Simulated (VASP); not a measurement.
# LiGdSe2 (I4_1/amd) in VASP: single point with PBEsol

Aim: the single point of LiGdSe2 with PBEsol.

Everything below comes from runs of VASP 6.6.1. Logs are shortened: lines on timing, memory, paths and dates and some standing lists are left out, and cuts for length are marked.

### Step 1. The cell of the first run

The structure is tetragonal, space group I4_1/amd (No. 141). The conventional cell has a = 5.666 Å, b = 5.666 Å, c = 11.453 Å, α = 90.00°, β = 90.00°, γ = 90.00°. Gd (site symmetry -4m2) has 6 Se at 2.83 to 2.84 Å within 3.7 Å. Within 3.7 Å of Li (site symmetry -4m2) lie 6 Se at 2.83 to 2.88 Å. Se (site symmetry 2mm) has 3 Gd at 2.83 to 2.84 Å and 3 Li at 2.83 to 2.88 Å within 3.7 Å.

### Step 2. Single point, PBEsol, collinear spin, ferromagnetic start

File INCAR:

```
PREC     = Accurate       # precision mode
ENCUT    = 750            # plane-wave cutoff, eV
EDIFF    = 1E-6           # SCF threshold, eV
ISMEAR   = 0              # smearing method
SIGMA    = 0.02           # smearing width, eV
LREAL    = F              # projectors in reciprocal space
LASPH    = T              # aspherical terms in the spheres
NELM     = 200            # most SCF steps
ALGO     = Normal         # electronic algorithm
ISIF     = 2              # what is computed and relaxed
LWAVE    = F              # write WAVECAR
LCHARG   = F              # write CHGCAR
ISPIN    = 2              # spin polarisation
MAGMOM   = 7.58 7.58 0 0 0 0 0 0 # initial moments
LORBIT   = 11             # projections on sites
LMAXMIX  = 6              # l up to which the mixer works
GGA      = PS             # functional
NBANDS   = 47             # bands
GGA_COMPAT= F            
KPAR     = 4
```

File KPOINTS:

```
regular mesh
0
Gamma
  6 6 6
```

File POSCAR:

```
LiGdSe2
1.0
   -2.8328519135      2.8328519135      5.7266425422
    2.8328519135     -2.8328519135      5.7266425422
    2.8328519135      2.8328519135     -5.7266425422
Gd Li Se
2 2 4
Direct
    0.5000000000      0.5000000000      0.0000000000
    0.2500000000      0.7500000000      0.5000000000
    0.0000000000      0.0000000000      0.0000000000
    0.7500000000      0.2500000000      0.5000000000
    0.7482910955      0.7482910955      0.0000000000
    0.2517089045      0.2517089045      0.0000000000
    0.0017089045      0.5017089045      0.5000000000
    0.4982910955      0.9982910955      0.5000000000
```

Potentials or basis: VASP PAW PBE potentials, release 64 (Gd, Li_sv, Se).

The run is started by

```sh
> cat potpaw_PBE.64/Gd/POTCAR potpaw_PBE.64/Li_sv/POTCAR potpaw_PBE.64/Se/POTCAR > POTCAR
> mpirun -np 4 vasp_std > vasp.out
```

OUTCAR:

```text
PREC = Accurate
   ENCUT = 750
   EDIFF = 1E-6
   ISMEAR = 0
   LREAL = F
   LASPH = T
   NELM = 200
   ISIF = 2
   ISPIN = 2
   LORBIT = 11
   GGA = PS

 ion  position               nearest neighbor table
   1  0.500  0.500  0.000-   7 2.83   8 2.83   7 2.83   8 2.83   6 2.84   5 2.84
   2  0.250  0.750  0.500-   6 2.83   5 2.83   6 2.83   5 2.83   7 2.84   8 2.84
   3  0.000  0.000  0.000-
   4  0.750  0.250  0.500-
   5  0.748  0.748  0.000-   2 2.83   2 2.83   1 2.84
   6  0.252  0.252  0.000-   2 2.83   2 2.83   1 2.84
   7  0.002  0.502  0.500-   1 2.83   1 2.83   2 2.84
   8  0.498  0.998  0.500-   1 2.83   1 2.83   2 2.84

  LATTYP: Found a body centered tetragonal cell.
 ALAT       =     5.6657038270
 C/A-ratio  =     2.0215114369

  Lattice vectors:

 A1 = (  -2.8328519135,   2.8328519135,   5.7266425422)
 A2 = (   2.8328519135,  -2.8328519135,   5.7266425422)
 A3 = (   2.8328519135,   2.8328519135,  -5.7266425422)

Analysis of symmetry for initial positions (statically):
=====================================================================
 Subroutine PRICEL returns:
 Original cell was already a primitive cell.

 Routine SETGRP: Setting up the symmetry group for a
 body centered tetragonal supercell.

 Subroutine GETGRP returns: Found 16 space group operations
 (whereof  8 operations were pure point group operations)
 out of a pool of 16 trial point group operations.

The static configuration has the point symmetry D_2d.
 The point group associated with its full space group is D_4h.

Analysis of symmetry for dynamics (positions and initial velocities):
=====================================================================
 Subroutine PRICEL returns:
 Original cell was already a primitive cell.

 Routine SETGRP: Setting up the symmetry group for a
 body centered tetragonal supercell.

 Subroutine GETGRP returns: Found 16 space group operations
 (whereof  8 operations were pure point group operations)
 out of a pool of 16 trial point group operations.

The dynamic configuration has the point symmetry D_2d.
 The point group associated with its full space group is D_4h.

Analysis of structural, dynamic, and magnetic symmetry:
=====================================================================
 Subroutine PRICEL returns:
 Original cell was already a primitive cell.

 Routine SETGRP: Setting up the symmetry group for a
 body centered tetragonal supercell.

 Subroutine GETGRP returns: Found 16 space group operations
 (whereof  8 operations were pure point group operations)
 out of a pool of 16 trial point group operations.

The overall configuration has the point symmetry D_2d.
 The point group associated with its full space group is D_4h.

 Subroutine INISYM returns: Found 16 space group operations
 (whereof  8 operations are pure point group operations),
 and found     1 'primitive' translations

----------------------------------------------------------------------------------------

                                     Primitive cell

  volume of cell :     183.8264

  direct lattice vectors                    reciprocal lattice vectors
    -2.832851913  2.832851913  5.726642542     0.000000000  0.176500578  0.087311194
     2.832851913 -2.832851913  5.726642542     0.176500578  0.000000000  0.087311194
     2.832851913  2.832851913 -5.726642542     0.176500578  0.176500578  0.000000000

  length of vectors
     6.988886516  6.988886516  6.988886516     0.196915461  0.196915461  0.249609511

  position of ions in fractional coordinates (direct lattice)
     0.500000000  0.500000000  0.000000000
     0.250000000  0.750000000  0.500000000
     0.000000000  0.000000000  0.000000000
     0.750000000  0.250000000  0.500000000
     0.748291096  0.748291096  0.000000000
     0.251708904  0.251708904  0.000000000
     0.001708904  0.501708904  0.500000000
     0.498291096  0.998291096  0.500000000

  ion indices of the primitive-cell ions
   primitive index   ion index
                 1           1
                 2           2
                 3           3
[... 64 lines left out ...]
   ions per type =               2   2   4
   NGX,Y,Z   is equivalent  to a cutoff of  15.22, 15.22, 15.22 a.u.
   NGXF,Y,Z  is equivalent  to a cutoff of  30.45, 30.45, 30.45 a.u.
 SYSTEM =  unknown system
   PREC   = accura    normal or accurate (medium, high low for compatibility)
   ISTART =      0    job   : 0-new  1-cont  2-samecut
   ICHARG =      2    charge: 1-file 2-atom 10-const
   ISPIN  =      2    spin polarized calculation?
   LNONCOLLINEAR =      F non collinear calculations
   LSORBIT =      F    spin-orbit coupling
   LASPH  =      T    aspherical Exc in radial PAW
   ENCUT  =  750.0 eV  55.12 Ry    7.42 a.u.  15.61 15.61 15.61*2*pi/ulx,y,z
   NELM   =    200;   NELMIN=  2; NELMDL= -5     # of ELM steps
   EDIFF  = 0.1E-05   stopping-criterion for ELM
   LREAL  =      F    real-space projection
   EDIFFG = 0.1E-04   stopping-criterion for IOM
   NSW    =      0    number of steps for IOM
   IBRION =     -1    ionic relax: 0-MD 1-quasi-New 2-CG
   NFREE  =      0    steps in history (QN), initial steepest desc. (CG)
   ISIF   =      2    stress and relaxation
   ISYM   =      2    0-nonsym 1-usesym 2-fastsym
   POTIM  = 0.5000    time-step for ionic-motion
   TEBEG  =    0.0;   TEEND  =   0.0 temperature during run
   PSTRESS=    0.0 pullay stress
   NELECT =      66.0000    total number of electrons
   NUPDOWN=      -1.0000    fix difference up-down
   EMIN   =  10.00;   EMAX   =-10.00  energy-range for DOS
   EFERMI =   0.00;   METHOD = LEGACY
   ISMEAR =     0;   SIGMA  =   0.02  broadening in eV -4-tet -1-fermi 0-gaus
   EFERMI_NEDOS =   21; number of points for ismear=-14 and -15
   IALGO  =     38    algorithm
   IMIX   =      4    mixing-type and parameters
     AMIX     =   0.40;   BMIX     =  1.00
     AMIX_MAG =   1.60;   BMIX_MAG =  1.00
  volume/ion in A,a.u.               =      22.98       155.07
  Fermi-wavevector in a.u.,A,eV,Ry     =   1.163555  2.198800 18.420383  1.353860
  Thomas-Fermi vector in A             =   2.300103
   LORBIT       =     11    0 simple, 1 ext, 2 COOP (PROOUT), +10 PAW based schemes
   GGA     = PS    functional components
   LHFCALC =     F    Hartree Fock is set to
   AEXX    =    0.0000 exact exchange contribution
   IVDW    =     0    specifies the selected vdW correction
   LEPSILON=     F    determine dielectric tensor
   LRPA    =     F    only Hartree local field effects (RPA)
 spin polarized calculation
 Gauss-broadening in eV      SIGMA  =   0.02
  energy-cutoff  :      750.00
  volume of cell :      183.83
 maximum number of plane-waves:      8613
 NGX is ok and might be reduce to    64
   NGX = 31   NGY = 31   NGZ = 31

 number of electron      65.9999993 magnetization      14.0020481

 Free energy of the ion-electron system (eV)
  ---------------------------------------------------
  ext. energy  EPLUGINS =         0.00000000
  ---------------------------------------------------
  free energy    TOTEN  =       -56.95843871 eV

  energy without entropy =      -56.95843871  energy(sigma->0) =      -56.95843871

 E-fermi :   2.6083     XC(G=0):  -9.5812

 val. band max:        2.4411063278   @ k =   0.0000   0.0000   0.0000
 cond. band min:       3.5830263739   @ k =   0.0000   0.0000   0.0000
 fundamental gap:      1.1419200462
 Fermi energy:         2.6082833279

 spin component 1

 k-point     1 :       0.0000    0.0000    0.0000
  band No.  band energies     occupation
      1     -42.4623      1.00000
      2     -42.4618      1.00000
      3     -41.9593      1.00000
      4     -41.9483      1.00000
      5     -19.4687      1.00000
      6     -19.4314      1.00000
[... 1141 lines left out ...]
     44       5.3159      0.00000
     45       6.0302      0.00000

 [... further k-points ...]

 spin component 2

 k-point     1 :       0.0000    0.0000    0.0000
  band No.  band energies     occupation
      1     -42.4633      1.00000
      2     -42.4629      1.00000
      3     -38.8703      1.00000
      4     -38.8550      1.00000
      5     -17.3438      1.00000
      6     -17.2903      1.00000
[... 1141 lines left out ...]
     44       5.9548      0.00000
     45       6.7298      0.00000

 [... further k-points ...]

 [bands above 45 left out]

------------------------ aborting loop because EDIFF is reached ----------------------------------------

  FORCE on cell =-STRESS in cart. coord.  units (eV):
  Direction    XX          YY          ZZ          XY          YZ          ZX
  --------------------------------------------------------------------------------------
  -------------------------------------------------------------------------------------
  Total        0.3502352      0.3502352      0.3140597      0.0000000      0.0000000      0.0000000
  in kB        3.0525481      3.0525481      2.7372530      0.0000000      0.0000000      0.0000000
  external PRESSURE =       2.9474498 kB  Pullay stress =       0.0000000 kB

 VOLUME and BASIS-vectors are now :
 -----------------------------------------------------------------------------
  energy-cutoff  :      750.00
  volume of cell :      183.83
      direct lattice vectors                 reciprocal lattice vectors
    -2.832851913  2.832851913  5.726642542     0.000000000  0.176500578  0.087311194
     2.832851913 -2.832851913  5.726642542     0.176500578  0.000000000  0.087311194
     2.832851913  2.832851913 -5.726642542     0.176500578  0.176500578  0.000000000

 POSITION                                       TOTAL-FORCE (eV/Angst)
 -----------------------------------------------------------------------------------
      0.00000      0.00000      5.72664         0.000000      0.000000      0.000000
      2.83285      0.00000      2.86332         0.000000      0.000000      0.000000
      0.00000      0.00000      0.00000         0.000000      0.000000      0.000000
      0.00000      2.83285      2.86332         0.000000      0.000000     -0.000000
      0.00000      0.00000      8.57039        -0.000000     -0.000000      0.007080
      0.00000      0.00000      2.88289         0.000000      0.000000     -0.007080
      2.83285      0.00000      0.01957         0.000000      0.000000     -0.007080
      2.83285     -0.00000      5.70707        -0.000000     -0.000000      0.007080
 -----------------------------------------------------------------------------------
    total drift:                               -0.000000     -0.000000      0.000000

  FREE ENERGIE OF THE ION-ELECTRON SYSTEM (eV)
  ---------------------------------------------------
  free  energy   TOTEN  =       -56.9584387100 eV

  energy  without entropy=      -56.9584387100  energy(sigma->0) =      -56.95843871

 total charge

# of ion       s       p       d       f       tot
--------------------------------------------------
    1        2.029   5.617   0.488   7.033  15.167
    2        2.029   5.617   0.488   7.033  15.167
    3        2.006   0.036   0.000   0.000   2.042
    4        2.006   0.036   0.000   0.000   2.042
    5        1.441   2.466   0.012   0.000   3.919
    6        1.441   2.466   0.012   0.000   3.919
    7        1.441   2.466   0.012   0.000   3.919
    8        1.441   2.466   0.012   0.000   3.919
--------------------------------------------------
tot         13.832  21.171   1.023  14.067  50.093

 magnetization (x)

# of ion       s       p       d       f       tot
--------------------------------------------------
    1       -0.003  -0.071   0.056   6.786   6.768
    2       -0.003  -0.071   0.056   6.786   6.768
    3       -0.000  -0.000   0.000   0.000  -0.000
    4       -0.000  -0.000   0.000   0.000  -0.000
    5       -0.001  -0.006   0.002   0.000  -0.006
    6       -0.001  -0.006   0.002   0.000  -0.006
    7       -0.001  -0.006   0.002   0.000  -0.006
    8       -0.001  -0.006   0.002   0.000  -0.006
--------------------------------------------------
tot         -0.013  -0.167   0.118  13.573  13.511
```

Run time: 16 min. Hardware: 4 MPI ranks of Intel Xeon 6975P-C (Granite Rapids), shared host; peak memory 1.4 GiB.

Results:

- Free energy: -56.9584 eV
- Pressure: 0.3 GPa
- Largest force: 0.007 eV/Å
- Band gap on the k mesh: 1.14 eV
- Net moment: 14.00 μB per cell
- Site moments: Gd +6.77; Li -0.00; Se -0.01 μB
- Valence electrons inside the program's atomic spheres: Gd 15.17; Li 2.04; Se 3.92

Forces in eV/Å, atoms in the order of the input:
```
Gd   0.000  0.000  0.000
Gd   0.000  0.000  0.000
Li   0.000  0.000  0.000
Li   0.000  0.000  0.000
Se   0.000  0.000  0.007
Se   0.000  0.000 -0.007
Se   0.000  0.000 -0.007
Se   0.000  0.000  0.007
```

Caveat: the PAW data sets were made with another functional, which shifts forces and pressure a little; spin-orbit coupling is left out, which moves the levels of the heavy elements; semilocal functionals describe open f shells poorly, which spoils levels, moments and volumes.
